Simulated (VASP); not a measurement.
# TaTiTe4 (P-3m1) in VASP: single point with r2SCAN

Aim: the single point of TaTiTe4 with r2SCAN.

Program: VASP 6.6.1. These are calculated values, not measurements. Logs are shortened: lines on timing, memory, paths and dates and some standing lists are left out, and cuts for length are marked.

## 1. The cell of the first run

The structure is trigonal, space group P-3m1 (No. 164). Conventional cell: a = 3.736 Å, b = 3.736 Å, c = 14.133 Å, α = 90.00°, β = 90.00°, γ = 120.00°. Ta (site symmetry -3m) has 6 Te at 2.82 Å and 6 Ta at 3.74 Å within 3.8 Å. Within 3.8 Å of Te (site symmetry 3m) lie 3 Ta at 2.82 Å and 6 Te at 3.74 Å. Te (site symmetry 3m) has 3 Ti at 2.77 Å and 6 Te at 3.74 Å within 3.8 Å. Within 3.8 Å of Ti (site symmetry -3m) lie 6 Te at 2.77 Å and 6 Ti at 3.74 Å.

## 2. Single point, r2SCAN, collinear spin

POSCAR reads:

```
TaTiTe4
1.0
    3.7363064900      0.0000000000      0.0000000000
   -1.8681532400      3.2357363300      0.0000000000
    0.0000000000      0.0000000000     14.1327793500
Ta Te Ti
1 4 1
Direct
    0.0000000000      0.0000000000      0.0000000000
    0.6666666667      0.3333333333      0.8719140000
    0.6666666667      0.3333333333      0.3771010000
    0.3333333333      0.6666666667      0.6228990000
    0.3333333333      0.6666666667      0.1280860000
    0.0000000000      0.0000000000      0.5000000000
```

INCAR.step1 reads:

```
PREC = Accurate
ENCUT = 520
ISMEAR = 0
SIGMA = 0.05
LREAL = F
LASPH = T
NELM = 150
ISPIN = 2
MAGMOM = 0.15 -0.01 0 0 -0.01 0.04
LMAXMIX = 4
NBANDS = 36
GGA = PE
ALGO = Normal
EDIFF = 1E-4
LWAVE = T
LCHARG = F
```

INCAR.step2 reads:

```
PREC = Accurate
ENCUT = 520
EDIFF = 1E-7
ISMEAR = 0
SIGMA = 0.05
LREAL = F
LASPH = T
NELM = 150
ALGO = Normal
ISIF = 2
LWAVE = F
LCHARG = T
ISPIN = 2
MAGMOM = 0.15 -0.01 0 0 -0.01 0.04
LORBIT = 11
LMAXMIX = 4
METAGGA = R2SCAN
LMIXTAU = T
LELF = T
LVHAR = T
NBANDS = 36
ISTART = 1
```

KPOINTS reads:

```
regular mesh
0
Gamma
  6 6 2
```

Potentials or basis: VASP PAW PBE potentials, release 64 (Ta_pv, Te, Ti_sv).

Run with:

```
$ cat potpaw_PBE.64/Ta_pv/POTCAR potpaw_PBE.64/Te/POTCAR potpaw_PBE.64/Ti_sv/POTCAR > POTCAR
$ cp INCAR.step1 INCAR
$ mpirun -np 1 vasp_std > vasp.out
$ cp INCAR.step2 INCAR
$ mpirun -np 1 vasp_std > vasp.out
```

OUTCAR:

```text
PREC = Accurate
   ENCUT = 520
   EDIFF = 1E-7
   ISMEAR = 0
   LREAL = F
   LASPH = T
   NELM = 150
   ISIF = 2
   ISPIN = 2
   LORBIT = 11
   METAGGA = R2SCAN
   ISTART = 1

 ion  position               nearest neighbor table
   1  0.000  0.000  0.000-   5 2.82   2 2.82   5 2.82   2 2.82   2 2.82   5 2.82
   2  0.667  0.333  0.872-   1 2.82   1 2.82   1 2.82
   3  0.667  0.333  0.377-   6 2.77   6 2.77   6 2.77
   4  0.333  0.667  0.623-   6 2.77   6 2.77   6 2.77
   5  0.333  0.667  0.128-   1 2.82   1 2.82   1 2.82
   6  0.000  0.000  0.500-   4 2.77   3 2.77   4 2.77   3 2.77   3 2.77   4 2.77

  LATTYP: Found a hexagonal cell.
 ALAT       =     3.7363064900
 C/A-ratio  =     3.7825535426

  Lattice vectors:

 A1 = (   3.7363064900,   0.0000000000,   0.0000000000)
 A2 = (  -1.8681532400,   3.2357363300,   0.0000000000)
 A3 = (   0.0000000000,   0.0000000000,  14.1327793500)

Analysis of symmetry for initial positions (statically):
=====================================================================
 Subroutine PRICEL returns:
 Original cell was already a primitive cell.

 Routine SETGRP: Setting up the symmetry group for a
 hexagonal supercell.

 Subroutine GETGRP returns: Found 12 space group operations
 (whereof 12 operations were pure point group operations)
 out of a pool of 24 trial point group operations.

The static configuration has the point symmetry D_3d.

Analysis of symmetry for dynamics (positions and initial velocities):
=====================================================================
 Subroutine PRICEL returns:
 Original cell was already a primitive cell.

 Routine SETGRP: Setting up the symmetry group for a
 hexagonal supercell.

 Subroutine GETGRP returns: Found 12 space group operations
 (whereof 12 operations were pure point group operations)
 out of a pool of 24 trial point group operations.

The dynamic configuration has the point symmetry D_3d.

Analysis of structural, dynamic, and magnetic symmetry:
=====================================================================
 Subroutine PRICEL returns:
 Original cell was already a primitive cell.

 Routine SETGRP: Setting up the symmetry group for a
 hexagonal supercell.

 Subroutine GETGRP returns: Found 12 space group operations
 (whereof 12 operations were pure point group operations)
 out of a pool of 24 trial point group operations.

The overall configuration has the point symmetry D_3d.

 Subroutine INISYM returns: Found 12 space group operations
 (whereof 12 operations are pure point group operations),
 and found     1 'primitive' translations

----------------------------------------------------------------------------------------

                                     Primitive cell

  volume of cell :     170.8611

  direct lattice vectors                    reciprocal lattice vectors
     3.736306490  0.000000000  0.000000000     0.267643996  0.154524333  0.000000000
    -1.868153240  3.235736330  0.000000000     0.000000000  0.309048667  0.000000000
     0.000000000  0.000000000 14.132779350     0.000000000  0.000000000  0.070757490

  length of vectors
     3.736306490  3.736306482 14.132779350     0.309048666  0.309048667  0.070757490

  position of ions in fractional coordinates (direct lattice)
     0.000000000  0.000000000  0.000000000
     0.666666667  0.333333333  0.871914000
     0.666666667  0.333333333  0.377101000
     0.333333333  0.666666667  0.622899000
     0.333333333  0.666666667  0.128086000
     0.000000000  0.000000000  0.500000000

  ion indices of the primitive-cell ions
   primitive index   ion index
                 1           1
                 2           2
                 3           3
                 4           4
                 5           5
                 6           6

----------------------------------------------------------------------------------------

 KPOINTS: regular mesh

Automatic generation of k-mesh.
 Grid dimensions read from file:
 generate k-points for:    6    6    2

 Generating k-lattice:

  Cartesian coordinates                     Fractional coordinates (reciprocal lattice)
     0.044607333  0.025754056  0.000000000     0.166666667  0.000000000  0.000000000
     0.000000000  0.051508111  0.000000000     0.000000000  0.166666667  0.000000000
     0.000000000  0.000000000  0.035378745     0.000000000  0.000000000  0.500000000

  Length of vectors
     0.051508111  0.051508111  0.035378745

  Shift w.r.t. Gamma in fractional coordinates (k-lattice)
     0.000000000  0.000000000  0.000000000

 Subroutine IBZKPT returns following result:
 ===========================================

 Found     14 irreducible k-points:

 Following reciprocal coordinates:
            Coordinates               Weight
  0.000000  0.000000  0.000000      1.000000
  0.166667  0.000000  0.000000      6.000000
  0.333333  0.000000  0.000000      6.000000
  0.500000  0.000000  0.000000      3.000000
  0.166667  0.166667  0.000000      6.000000
  0.333333  0.166667  0.000000     12.000000
  0.333333  0.333333  0.000000      2.000000
  0.000000  0.000000  0.500000      1.000000
  0.166667  0.000000  0.500000      6.000000
  0.333333  0.000000  0.500000      6.000000
  0.500000  0.000000  0.500000      3.000000
  0.166667  0.166667  0.500000      6.000000
  0.333333  0.166667  0.500000     12.000000
  0.333333  0.333333  0.500000      2.000000
   k-points           NKPTS =     14   k-points in BZ     NKDIM =     14   number of bands    NBANDS=     36
   number of dos      NEDOS =    301   number of ions     NIONS =      6
   total plane-waves  NPLWV =  84672
   dimension x,y,z NGX =    28 NGY =   28 NGZ =  108
   dimension x,y,z NGXF=    56 NGYF=   56 NGZF=  216
   ions per type =               1   4   1
   NGX,Y,Z   is equivalent  to a cutoff of  12.46, 12.46, 12.70 a.u.
   NGXF,Y,Z  is equivalent  to a cutoff of  24.92, 24.92, 25.41 a.u.
 SYSTEM =  unknown system
   PREC   = accura    normal or accurate (medium, high low for compatibility)
   ISTART =      1    job   : 0-new  1-cont  2-samecut
   ICHARG =      0    charge: 1-file 2-atom 10-const
   ISPIN  =      2    spin polarized calculation?
   LNONCOLLINEAR =      F non collinear calculations
   LSORBIT =      F    spin-orbit coupling
   LASPH  =      T    aspherical Exc in radial PAW
   ENCUT  =  520.0 eV  38.22 Ry    6.18 a.u.   6.95  6.95 26.28*2*pi/ulx,y,z
   NELM   =    150;   NELMIN=  2; NELMDL=  0     # of ELM steps
   EDIFF  = 0.1E-06   stopping-criterion for ELM
   LREAL  =      F    real-space projection
   EDIFFG = 0.1E-05   stopping-criterion for IOM
   NSW    =      0    number of steps for IOM
   IBRION =     -1    ionic relax: 0-MD 1-quasi-New 2-CG
   NFREE  =      0    steps in history (QN), initial steepest desc. (CG)
   ISIF   =      2    stress and relaxation
   ISYM   =      2    0-nonsym 1-usesym 2-fastsym
   POTIM  = 0.5000    time-step for ionic-motion
   TEBEG  =    0.0;   TEEND  =   0.0 temperature during run
   PSTRESS=    0.0 pullay stress
   NELECT =      47.0000    total number of electrons
   NUPDOWN=      -1.0000    fix difference up-down
   EMIN   =  10.00;   EMAX   =-10.00  energy-range for DOS
   EFERMI =   0.00;   METHOD = LEGACY
   ISMEAR =     0;   SIGMA  =   0.05  broadening in eV -4-tet -1-fermi 0-gaus
   EFERMI_NEDOS =   21; number of points for ismear=-14 and -15
   IALGO  =     38    algorithm
   IMIX   =      4    mixing-type and parameters
     AMIX     =   0.40;   BMIX     =  1.00
     AMIX_MAG =   1.60;   BMIX_MAG =  1.00
  volume/ion in A,a.u.               =      28.48       192.17
  Fermi-wavevector in a.u.,A,eV,Ry     =   1.064698  2.011987 15.423313  1.133582
  Thomas-Fermi vector in A             =   2.200225
   LORBIT       =     11    0 simple, 1 ext, 2 COOP (PROOUT), +10 PAW based schemes
   METAGGA = R2SCAN    functional components
   LHFCALC =     F    Hartree Fock is set to
   AEXX    =    0.0000 exact exchange contribution
   IVDW    =     0    specifies the selected vdW correction
   LEPSILON=     F    determine dielectric tensor
   LRPA    =     F    only Hartree local field effects (RPA)
 spin polarized calculation
 Gauss-broadening in eV      SIGMA  =   0.05
  energy-cutoff  :      520.00
  volume of cell :      170.86
 maximum number of plane-waves:      4630
 NGX is ok and might be reduce to    28
   NGX = 13   NGY = 13   NGZ = 53

 number of electron      47.0000002 magnetization       0.0199839

 Free energy of the ion-electron system (eV)
  ---------------------------------------------------
  ext. energy  EPLUGINS =         0.00000000
  ---------------------------------------------------
  free energy    TOTEN  =      -166.84067494 eV

  energy without entropy =     -166.83564133  energy(sigma->0) =     -166.83815814

 E-fermi :   6.1609     XC(G=0): -10.1617

 val. band max:        6.0822795981   @ k =   0.0000   0.0000   0.0000
 cond. band min:       6.1806451673   @ k =   0.1667   0.1667   0.0000
 fundamental gap:      0.0983655691
 Fermi energy:         6.1609398153

 spin component 1

 k-point     1 :       0.0000    0.0000    0.0000
  band No.  band energies     occupation
      1     -53.8495      1.00000
      2     -30.5924      1.00000
      3     -30.5924      1.00000
      4     -30.4676      1.00000
      5     -29.0582      1.00000
      6     -29.0582      1.00000
[... 27 lines left out ...]
     34      11.4617      0.00000
     35      11.5114      0.00000

 k-point     2 :       0.1667    0.0000    0.0000
  band No.  band energies     occupation
      1     -53.8486      1.00000
      2     -30.6144      1.00000
      3     -30.5976      1.00000
      4     -30.4627      1.00000
      5     -29.0702      1.00000
      6     -29.0610      1.00000
[... 27 lines left out ...]
     34      12.0499      0.00000
     35      12.6861      0.00000
[... 416 lines left out ...]
     34      10.8445      0.00000
     35      11.4053      0.00000

 k-point    14 :       0.3333    0.3333    0.5000
  band No.  band energies     occupation
      1     -53.8455      1.00000
      2     -30.6534      1.00000
      3     -30.6534      1.00000
      4     -30.4458      1.00000
      5     -29.0914      1.00000
      6     -29.0914      1.00000
[... 27 lines left out ...]
     34      10.2204      0.00000
     35      10.9767      0.00000
 Fermi energy:         6.1609398153

 spin component 2

 k-point     1 :       0.0000    0.0000    0.0000
  band No.  band energies     occupation
      1     -53.8538      1.00000
      2     -30.5779      1.00000
      3     -30.5779      1.00000
      4     -30.4524      1.00000
      5     -29.0622      1.00000
      6     -29.0622      1.00000
[... 27 lines left out ...]
     34      11.4663      0.00000
     35      11.5191      0.00000

 k-point     2 :       0.1667    0.0000    0.0000
  band No.  band energies     occupation
      1     -53.8529      1.00000
      2     -30.6000      1.00000
      3     -30.5831      1.00000
      4     -30.4476      1.00000
      5     -29.0742      1.00000
      6     -29.0649      1.00000
[... 27 lines left out ...]
     34      12.0576      0.00000
     35      12.6922      0.00000
[... 416 lines left out ...]
     34      10.8490      0.00000
     35      11.4111      0.00000

 k-point    14 :       0.3333    0.3333    0.5000
  band No.  band energies     occupation
      1     -53.8497      1.00000
      2     -30.6389      1.00000
      3     -30.6389      1.00000
      4     -30.4306      1.00000
      5     -29.0954      1.00000
      6     -29.0954      1.00000
[... 27 lines left out ...]
     34      10.2291      0.00000
     35      10.9763      0.00000
 [bands above 35 left out]

------------------------ aborting loop because EDIFF is reached ----------------------------------------

  FORCE on cell =-STRESS in cart. coord.  units (eV):
  Direction    XX          YY          ZZ          XY          YZ          ZX
  --------------------------------------------------------------------------------------
  -------------------------------------------------------------------------------------
  Total        0.3623164      0.3623164     -1.3730074      0.0000000      0.0000000      0.0000000
  in kB        3.3974679      3.3974679    -12.8747929      0.0000000      0.0000000      0.0000000
  external PRESSURE =      -2.0266190 kB  Pullay stress =       0.0000000 kB

 VOLUME and BASIS-vectors are now :
 -----------------------------------------------------------------------------
  energy-cutoff  :      520.00
  volume of cell :      170.86
      direct lattice vectors                 reciprocal lattice vectors
     3.736306490  0.000000000  0.000000000     0.267643996  0.154524333  0.000000000
    -1.868153240  3.235736330  0.000000000     0.000000000  0.309048667  0.000000000
     0.000000000  0.000000000 14.132779350     0.000000000  0.000000000  0.070757490

 POSITION                                       TOTAL-FORCE (eV/Angst)
 -----------------------------------------------------------------------------------
      0.00000      0.00000      0.00000        -0.000000      0.000000      0.000000
      1.86815      1.07858     12.32257         0.000000      0.000000      0.293701
      1.86815      1.07858      5.32949        -0.000000     -0.000000      0.121584
      0.00000      2.15716      8.80329        -0.000000      0.000000     -0.121584
      0.00000      2.15716      1.81021         0.000000     -0.000000     -0.293701
      0.00000      0.00000      7.06639        -0.000000      0.000000      0.000000
 -----------------------------------------------------------------------------------
    total drift:                                0.000000      0.000000      0.000000

  FREE ENERGIE OF THE ION-ELECTRON SYSTEM (eV)
  ---------------------------------------------------
  free  energy   TOTEN  =      -166.8406749431 eV

  energy  without entropy=     -166.8356413295  energy(sigma->0) =     -166.83815814

 total charge

# of ion       s       p       d       tot
------------------------------------------
    1        0.292   6.138   2.279   8.709
    2        1.390   2.019   0.055   3.464
    3        1.385   2.063   0.036   3.484
    4        1.385   2.063   0.036   3.484
    5        1.390   2.019   0.055   3.464
    6        2.164   6.131   1.819  10.114
--------------------------------------------------
tot          8.007  20.431   4.282  32.720

 magnetization (x)

# of ion       s       p       d       tot
------------------------------------------
    1        0.000   0.000   0.018   0.018
    2       -0.000  -0.001   0.000  -0.001
    3        0.000   0.000  -0.000   0.000
    4        0.000   0.000  -0.000   0.000
    5       -0.000  -0.001   0.000  -0.001
    6       -0.000  -0.000  -0.003  -0.003
--------------------------------------------------
tot          0.000  -0.002   0.015   0.013
```

Wall time 21 min (1 thread of Intel Xeon Platinum 8488C (Sapphire Rapids), shared host); peak memory 0.46 GiB.

What came out:

| Quantity | Value |
| --- | --- |
| Free energy | -166.8407 eV |
| Pressure | -0.2 GPa |
| Largest force | 0.294 eV/Å |
| Net moment | 0.02 μB per cell |
| Valence electrons inside the program's atomic spheres | Ta 8.71; Te 3.46, 3.48 (each value once); Ti 10.11 |

Forces on the atoms (eV/Å):
```
Ta   0.000  0.000  0.000
Te   0.000  0.000  0.294
Te   0.000  0.000  0.122
Te   0.000  0.000 -0.122
Te   0.000  0.000 -0.294
Ti   0.000  0.000  0.000
```

Stress tensor (GPa, compression positive):
```
 0.34  0.00  0.00
 0.00  0.34  0.00
 0.00  0.00 -1.29
```

Levels at points of the mesh, in eV from the Fermi level:
Spin up:
| k point | band 21 | band 22 | band 23 | band 24 | band 25 | band 26 |
| --- | --- | --- | --- | --- | --- | --- |
| (0.00, 0.00, 0.00) | -0.10 | -0.10 | 0.38 | 0.38 | 0.44 | 0.44 |
| (0.50, 0.00, 0.00) | -1.81 | -1.43 | -1.15 | -0.88 | -0.11 | 1.28 |
| (0.00, 0.00, 0.50) | -0.10 | 0.21 | 0.38 | 0.38 | 0.44 | 0.44 |
| (0.50, 0.00, 0.50) | -2.08 | -1.39 | -1.06 | -0.92 | -0.10 | 1.28 |
Spin down:
| k point | band 19 | band 20 | band 21 | band 22 | band 23 | band 24 | band 25 | band 26 | band 27 | band 28 |
| --- | --- | --- | --- | --- | --- | --- | --- | --- | --- | --- |
| (0.00, 0.00, 0.00) | -0.76 | -0.16 | -0.08 | -0.08 | 0.37 | 0.37 | 0.43 | 0.43 | 0.80 | 1.02 |
| (0.50, 0.00, 0.00) | -2.72 | -2.07 | -1.81 | -1.43 | -1.13 | -0.88 | -0.12 | 1.28 | 1.61 | 1.68 |
| (0.00, 0.00, 0.50) | -1.75 | -0.08 | -0.08 | 0.23 | 0.38 | 0.38 | 0.44 | 0.44 | 0.76 | 1.01 |
| (0.50, 0.00, 0.50) | -2.40 | -2.21 | -2.08 | -1.39 | -1.04 | -0.92 | -0.10 | 1.28 | 1.61 | 1.68 |

Caveat: the PAW data sets were made with another functional, which shifts forces and pressure a little; spin-orbit coupling is left out, which moves the levels of the heavy elements.
